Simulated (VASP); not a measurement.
Input of a VASP 6.6.1 run:

The input INCAR:

```
SYSTEM = Hf8Si7Se8
PREC = Accurate ; ENCUT = 520
EDIFF = 1E-6 ; ISMEAR = -1
SIGMA = 0.1 ; LREAL = Auto
LASPH = .TRUE. ; NELM = 100
ALGO = Fast ; ISIF = 2
LWAVE = .FALSE. ; LCHARG = .FALSE.
GGA = PE ; NBANDS = 95
```

KPOINTS

```
Automatic mesh
0
G
  2 2 2
  0 0 0
```

Contents of POSCAR:

```
Hf8Si7Se8
1.0
    7.2235880000      0.0000000000      0.0000000000
    0.0000000000      7.2235880000      0.0000000000
    0.0000000000      0.0000000000      8.2782720000
Hf Si Se
8 7 8
Direct
   -0.0079028594      0.2499994463      0.2527186833
    0.2499071099     -0.0078123226      0.7483279119
   -0.0001197466      0.7500027687      0.2551257074
    0.2499035106      0.5078099692      0.7483143825
    0.5077210937      0.2500027687      0.2527080531
    0.7499044796     -0.0000359932      0.7459082040
    0.4999396422      0.7500023534      0.2551276402
    0.7499043412      0.5000235340      0.7459050633
    0.0019785182      0.0020682243      0.0005214856
    0.0019764416      0.4979290070      0.0005155665
    0.2499109861      0.7499936320      0.0025431636
    0.4978377781      0.0020707161      0.0005171369
    0.7499170772      0.2499979235     -0.0015087690
    0.4978318254      0.4979230543      0.0005141170
    0.7499104323      0.7499958469      0.0005166537
    0.0054088079      0.2499946010      0.6314762308
    0.2499087711      0.0055047436      0.3695509159
    0.0020844212      0.7500022150      0.6187050872
    0.2499112629      0.4945023166      0.3695545399
    0.4944026431      0.2499954316      0.6314773180
    0.7499071099      0.0021817413      0.3823268914
    0.4977235690      0.7499973697      0.6187060536
    0.7499118167      0.4978219965      0.3823316025
```

Potentials or basis: VASP PAW PBE potentials, release 64 (Hf_pv, Si, Se).

Run with:

```sh
$ cat potpaw_PBE.64/Hf_pv/POTCAR potpaw_PBE.64/Si/POTCAR potpaw_PBE.64/Se/POTCAR > POTCAR
$ mpirun -np 1 vasp_std > vasp.out
```

Predict the band gap on the k mesh.

none (metal or under the smearing width).

Estimate the pressure.

0.9 GPa.

Estimate the largest force.

0.031 eV/Å.

Forces in eV/Å, atoms in the order of the input:
```
Hf  -0.002  0.000  0.018
Hf   0.000 -0.002 -0.021
Hf   0.002  0.000  0.017
Hf   0.000  0.002 -0.020
Hf   0.003  0.000  0.019
Hf   0.000  0.002 -0.019
Hf  -0.001  0.000  0.017
Hf   0.000 -0.001 -0.019
Si  -0.006 -0.005 -0.001
Si  -0.005  0.005  0.000
Si   0.000  0.000  0.000
Si   0.006 -0.005 -0.001
Si   0.000  0.000  0.007
Si   0.006  0.005 -0.001
Si   0.000  0.000 -0.001
Se   0.004  0.000  0.022
Se  -0.001  0.003 -0.016
Se   0.006  0.000  0.025
Se  -0.001 -0.004 -0.016
Se  -0.003  0.000  0.022
Se   0.000  0.009 -0.029
Se  -0.007  0.000  0.025
Se   0.000 -0.009 -0.029
```

Caveat: the k mesh is coarse (spacing up to 0.43 Å⁻¹), so the values aren't converged. Spin-orbit coupling is left out, which matters for the levels of Hf.

The PBE single point behind this (23 atoms in its input) took 8.6 min on one MPI rank of Intel Xeon Platinum 8488C (Sapphire Rapids). The host was shared, so the time is rough.
